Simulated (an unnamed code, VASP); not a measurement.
## AlCo: VASP beside the unnamed code

Aim: how closely do two programs agree when they are given the same cell, functional and k mesh? The cell is taken from a series of runs on this material, whose earlier steps may have relaxed, scaled, displaced or heated it; both programs get it as it stands.

Calculated with the unnamed code; plane waves, with VASP 6.6.1 beside it; PBEsol.

## Step 1: Set-up

The structure is orthorhombic, space group Cmmm (No. 65). The conventional cell has a = 3.832 Å, b = 3.989 Å, c = 2.890 Å, α = 90.00°, β = 90.00°, γ = 90.00°. Nearest to Al lie 8 Co at 2.40 to 2.46 Å. Co has 8 Al at 2.40 to 2.46 Å nearest. Farther neighbours are not listed.

## Step 2: unnamed code: zone-centre phonons, PBEsol

The unnamed code runs on its PAW soft_1 files.

Second derivatives magnify differences that forces hide, and they need a tight electronic threshold.

Contents of input.yaml:

```yaml
crystal:
  lattice:
    - [2.7649913674, -0.0556707971, 0.0]
    - [-0.0556707971, 2.7649913674, 0.0]
    - [0.0, 0.0, 2.8898681289]
  atoms:
    - { symbol: Al, position: [0.0, 0.0, 0.0] }
    - { symbol: Co, position: [0.5, 0.5, 0.5] }
kpoints:
  mp_grid: { grid: [16, 16, 16] }
hamiltonian:
  xc: pbesol
  pseudopotentials: { kind: paw, paw: { folder: soft_1 }, xc_functional: pbe }
scf:
  occupations: { method: methfessel_paxton, width: 0.2 }
output:
  eigenvalues: true
phonons:
  method: dfpt
```

The run is started by

```sh
$ dft run input.yaml --threads 4 --pin off --max-ram 10240MiB --backend cpu --events-out ev --progress --plain --runs-dir out
```

Numbers of over 12 decimals in the logs are rounded to 6 here.

Log:

```text
zone centre: on kpoints.mp_grid the ground state, and the responses unless they are solved on pairs of k-points, stand on 1170 of the mesh's 4096 k-points, reduced under 4 symmetry operations, with k and −k counted as one. Each operation leaves every solved displacement unchanged or reverses it
Engine: dft, aarch64-unknown-linux-gnu
Pseudopotentials: kind: paw
Pseudopotential: Al, paw, valence charge 3, recommended cutoff 420 eV (normal), soft_1/Al.paw
Pseudopotential: Co, paw, valence charge 17, recommended cutoff 420 eV (normal), soft_1/Co.paw
Functional definition: PBEsol
  exchange = pbesol_x
  correlation = pbesol_c
Crystal: 2 atoms, lattice volume = 22.085 Å³
Basis set: ecut = 420 eV, 441 PW (Γ), exchange–correlation on 40×40×40 points (8 copies of the dense FFT grid, shifted against one another)
Bands: 14, of which v1, the nominal top of the filled ones, is band 10 counted from 1 (9 counted from 0)
Symmetry: 8 space group operations
k-points: 1170 of 4096 (irreducible under 4 space group operations)
Non-local potential: Al, projectors of the file, l = 0: 2, l = 1: 2, l = 2: 1
Non-local potential: Co, projectors of the file, l = 0: 3, l = 1: 2, l = 2: 3, l = 3: 1
PAW form: soft (Blöchl's): semilocal exchange-correlation on the pseudo side does not see the compensation charge
PAW frozen core: Al, regenerated for the run's functional, and the local potential with it (the file was generated under x = pbe(κ = 0.804, μ = 0.219515), c = pbe(β = 0.066725))
PAW frozen core: Co, regenerated for the run's functional, and the local potential with it (the file was generated under x = pbe(κ = 0.804, μ = 0.219515), c = pbe(β = 0.066725))
PAW one-centre angular grid: Al, 110 points (default); XC on 64 Gauss nodes
PAW one-centre angular grid: Co, 590 points (default); XC on 64 Gauss nodes
Initial density: superposition of atomic densities (chi_scale 0.1, normalization cell, long waves kept (reshape's long-wave potential 0.00 eV rms))
Initial wavefunctions: pseudopotential atomic-orbital guess
Functional: x = pbesol(κ = 0.804, μ = 0.123457), c = pbesol(β = 0.046)
SCF iter   1: F=—  HF=-5618.951971 eV  |F-HF|=—  |Δ(HF+E_count)|=         —  Δρ=6.83e-2  dr2=8.82e-1  ethr=3.10e-3  ⟨swp⟩=4.1  Hψ=74427  notcnv=0
preconditioner: auto → none  [metal: Δε(μ)=0.003 eV  Ē_g=8.816 eV  σ=0.200 eV  W_gap=0.01  n_scr=6 (ndim 8)  ℏωp=27.4 eV  f_vac=0.000  D(μ)=0.87/eV (n_scr^D=6)  sad-step TF]
SCF iter   2: F=—  HF=-5618.939422 eV  |F-HF|=—  |Δ(HF+E_count)|=   1.25e-2  S|Δr|=    0.00e0  Δρ=7.53e-2  dr2=1.10e0  ethr=3.10e-3  ⟨swp⟩=1.0  Hψ=25740  notcnv=0
SCF iter   3: F=—  HF=-5618.749874 eV  |F-HF|=—  |Δ(HF+E_count)|=   1.90e-1  S|Δr|=    0.00e0  Δρ=1.43e-2  dr2=3.72e-2  ethr=3.10e-3  ⟨swp⟩=2.1  Hψ=21798  notcnv=0
SCF iter   4: F=—  HF=-5618.742902 eV  |F-HF|=—  |Δ(HF+E_count)|=   6.97e-3  S|Δr|=    0.00e0  Δρ=2.13e-3  dr2=7.08e-4  ethr=1.86e-4  ⟨swp⟩=1.1  Hψ=25109  notcnv=0  defer=18
SCF iter   5: F=—  HF=-5618.742752 eV  |F-HF|=—  |Δ(HF+E_count)|=   1.49e-4  S|Δr|=    0.00e0  Δρ=2.13e-4  dr2=5.12e-6  ethr=3.54e-6  ⟨swp⟩=2.2  Hψ=21209  notcnv=0  defer=18
SCF iter   6: F=—  HF=-5618.742745 eV  |F-HF|=—  |Δ(HF+E_count)|=   6.91e-6  S|Δr|=    0.00e0  Δρ=3.08e-5  dr2=1.11e-7  ethr=2.56e-8  ⟨swp⟩=2.5  Hψ=26877  notcnv=0  defer=18
SCF iter   7: F=—  HF=-5618.742746 eV  |F-HF|=—  |Δ(HF+E_count)|=   7.98e-7  S|Δr|=    0.00e0  Δρ=5.35e-6  dr2=2.02e-9  ethr=5.57e-10  ⟨swp⟩=2.7  Hψ=28533  notcnv=0  defer=18
SCF iter   8: F=—  HF=-5618.742746 eV  |F-HF|=—  |Δ(HF+E_count)|=   1.32e-9  S|Δr|=    0.00e0  Δρ=6.78e-7  dr2=5.08e-11  ethr=1.01e-11  ⟨swp⟩=2.5  Hψ=27939  notcnv=0  defer=18
SCF iter   9: F=-5618.742746 eV  HF=-5618.742746 eV  |F-HF|=0.00e0  |Δ(HF+E_count)|=  1.64e-11  S|Δr|=    0.00e0  Δρ=1.07e-7  dr2=1.28e-12  ethr=1.00e-12  ⟨swp⟩=5.1  Hψ=68480  notcnv=0
SCF 1 converged in 9 iterations: F = -5618.742746 eV  dr2 = 1.28e-12
  greatest PAW one-centre occupation: 1.001 electrons in one spin orbital (limit 2), on the Co atom at site 1 (counted from 0), in its partial waves of l = 1
DFPT response loops at Γ: preconditioner auto → Kerker (q_TF=auto, 2.684 Å⁻¹) (partly filled bands, converged f_vac=0.000); β = 1.00, the filter's whole step (`scf.mixing.beta` (0.50) is not read by the response loops under this deck's `scf.mixing.preconditioner`; to damp them name `kerker` or `kerker_dos`, under which they read `scf.mixing.beta`, and type it under 1.00, their step now; both keys bind the ground state too); Broyden in place of MSR1
SCF converged after 9 iterations
Stability not checked: this state was not tested for a lower state beside it, because cold or Methfessel-Paxton smearing, or corrected tetrahedra, fill the levels in a way that the test cannot read (fill_not_monotonic; see scf.lower_state_search)
Free energy (F): -5618.742746 eV
Harris-Foulkes:  -5618.742746 eV  (|F-HF|=0.00e0)
Internal energy: -5618.741493 eV  (E = F + TS)
E sigma→0 (E₀):  -5618.742433 eV
Entropy (-TS):   -0.001253 eV (-0.626 meV/atom)
Fermi energy:    15.106496 eV
--- Per-component energies (eV) ---
  E_band       = -270.901340
  E_kinetic    = 323.975289
  E_local      = -3436.831310  (includes V_loc(G=0)·N_el)
  E_nonlocal   = 450.482013
  E_hartree    = 1554.970337
  E_xc         = -132.106003
  E_vxc        = -151.694637  (∫ρ·V_xc dr)
  E_paw        = -2000.748796  (= ΣΔE_a)
  E_vpaw       = -566.773396  (= ΣTr[D̂ρ^β])
  E_aug_tail   = -0.000024  (compensation charges beyond the density's cutoff)
  E_ewald      = -2378.690557
  E_core_change = 0.207559  (= ΣΔE_core)
  E_smearing   = -0.001253  (= −TS)
  E_closure    = 0.000000  (closes the sum)
  Σ components = -5618.742746   (vs F -5618.742746, Δ=0.00e0)
--- Band table (eV; the first three rows and the last of 1170) ---
  k-point 0: bands = [... 6 lower, 11.9993, 14.1874, 14.3130, 14.4087, 20.2629, 21.8199, 22.0294, 23.8670]
  k-point 1: bands = [... 6 lower, 12.0184, 14.1508, 14.2790, 14.4123, 19.6531, 21.9211, 22.1261, 24.2209]
  k-point 2: bands = [... 6 lower, 12.0735, 14.0499, 14.1848, 14.4225, 18.4711, 22.2166, 22.4088, 24.1642]
  k-point 1169: bands = [... 6 lower, 11.0938, 14.8674, 15.0349, 17.2518, 17.3259, 17.9052, 19.8238, 20.3972]
--- Phonons (Γ-DFPT): 4 representative perturbations + reference, on 1170 of 4096 k-points (Σ response iterations 12) ---
  k mesh reduced under 4 symmetry operations, with k and −k counted as one. Each operation leaves every solved displacement unchanged or reverses it
  ASR residual: 4.419e-5 → 0.000e0 eV/Å²; symmetrization residual: 2.237e-6 eV/Å²
  ASR residual per site (eV/Å²): 1.42e-6 4.42e-5
  Γ frequencies (cm⁻¹): 0.00 0.00 0.00 318.97 354.04 375.78
  non-analytic LO–TO correction: not included (Born effective charges unavailable; polar crystals: no LO–TO splitting at Γ)
```

Elapsed: 36 s, on 4 threads of Arm Neoverse V1, shared host; peak memory 1.3 GiB.

(Part 1 of 2 ends here.)

[Lines on the potential files, build, host, timing and source positions are cut from VASP's logs without a mark.]

[Logs are printed without paths, hosts, clocks, repeated set-up lines and the standing remarks that a program may print on its own settings, such as how far it seeks lower states.]

[Hosts, paths, dates, database ids (printed as entryN), source tags and the programs' standing remarks are cut or masked in the printed files.]

[VASP runs that did not converge can be left out without a line of their own.]
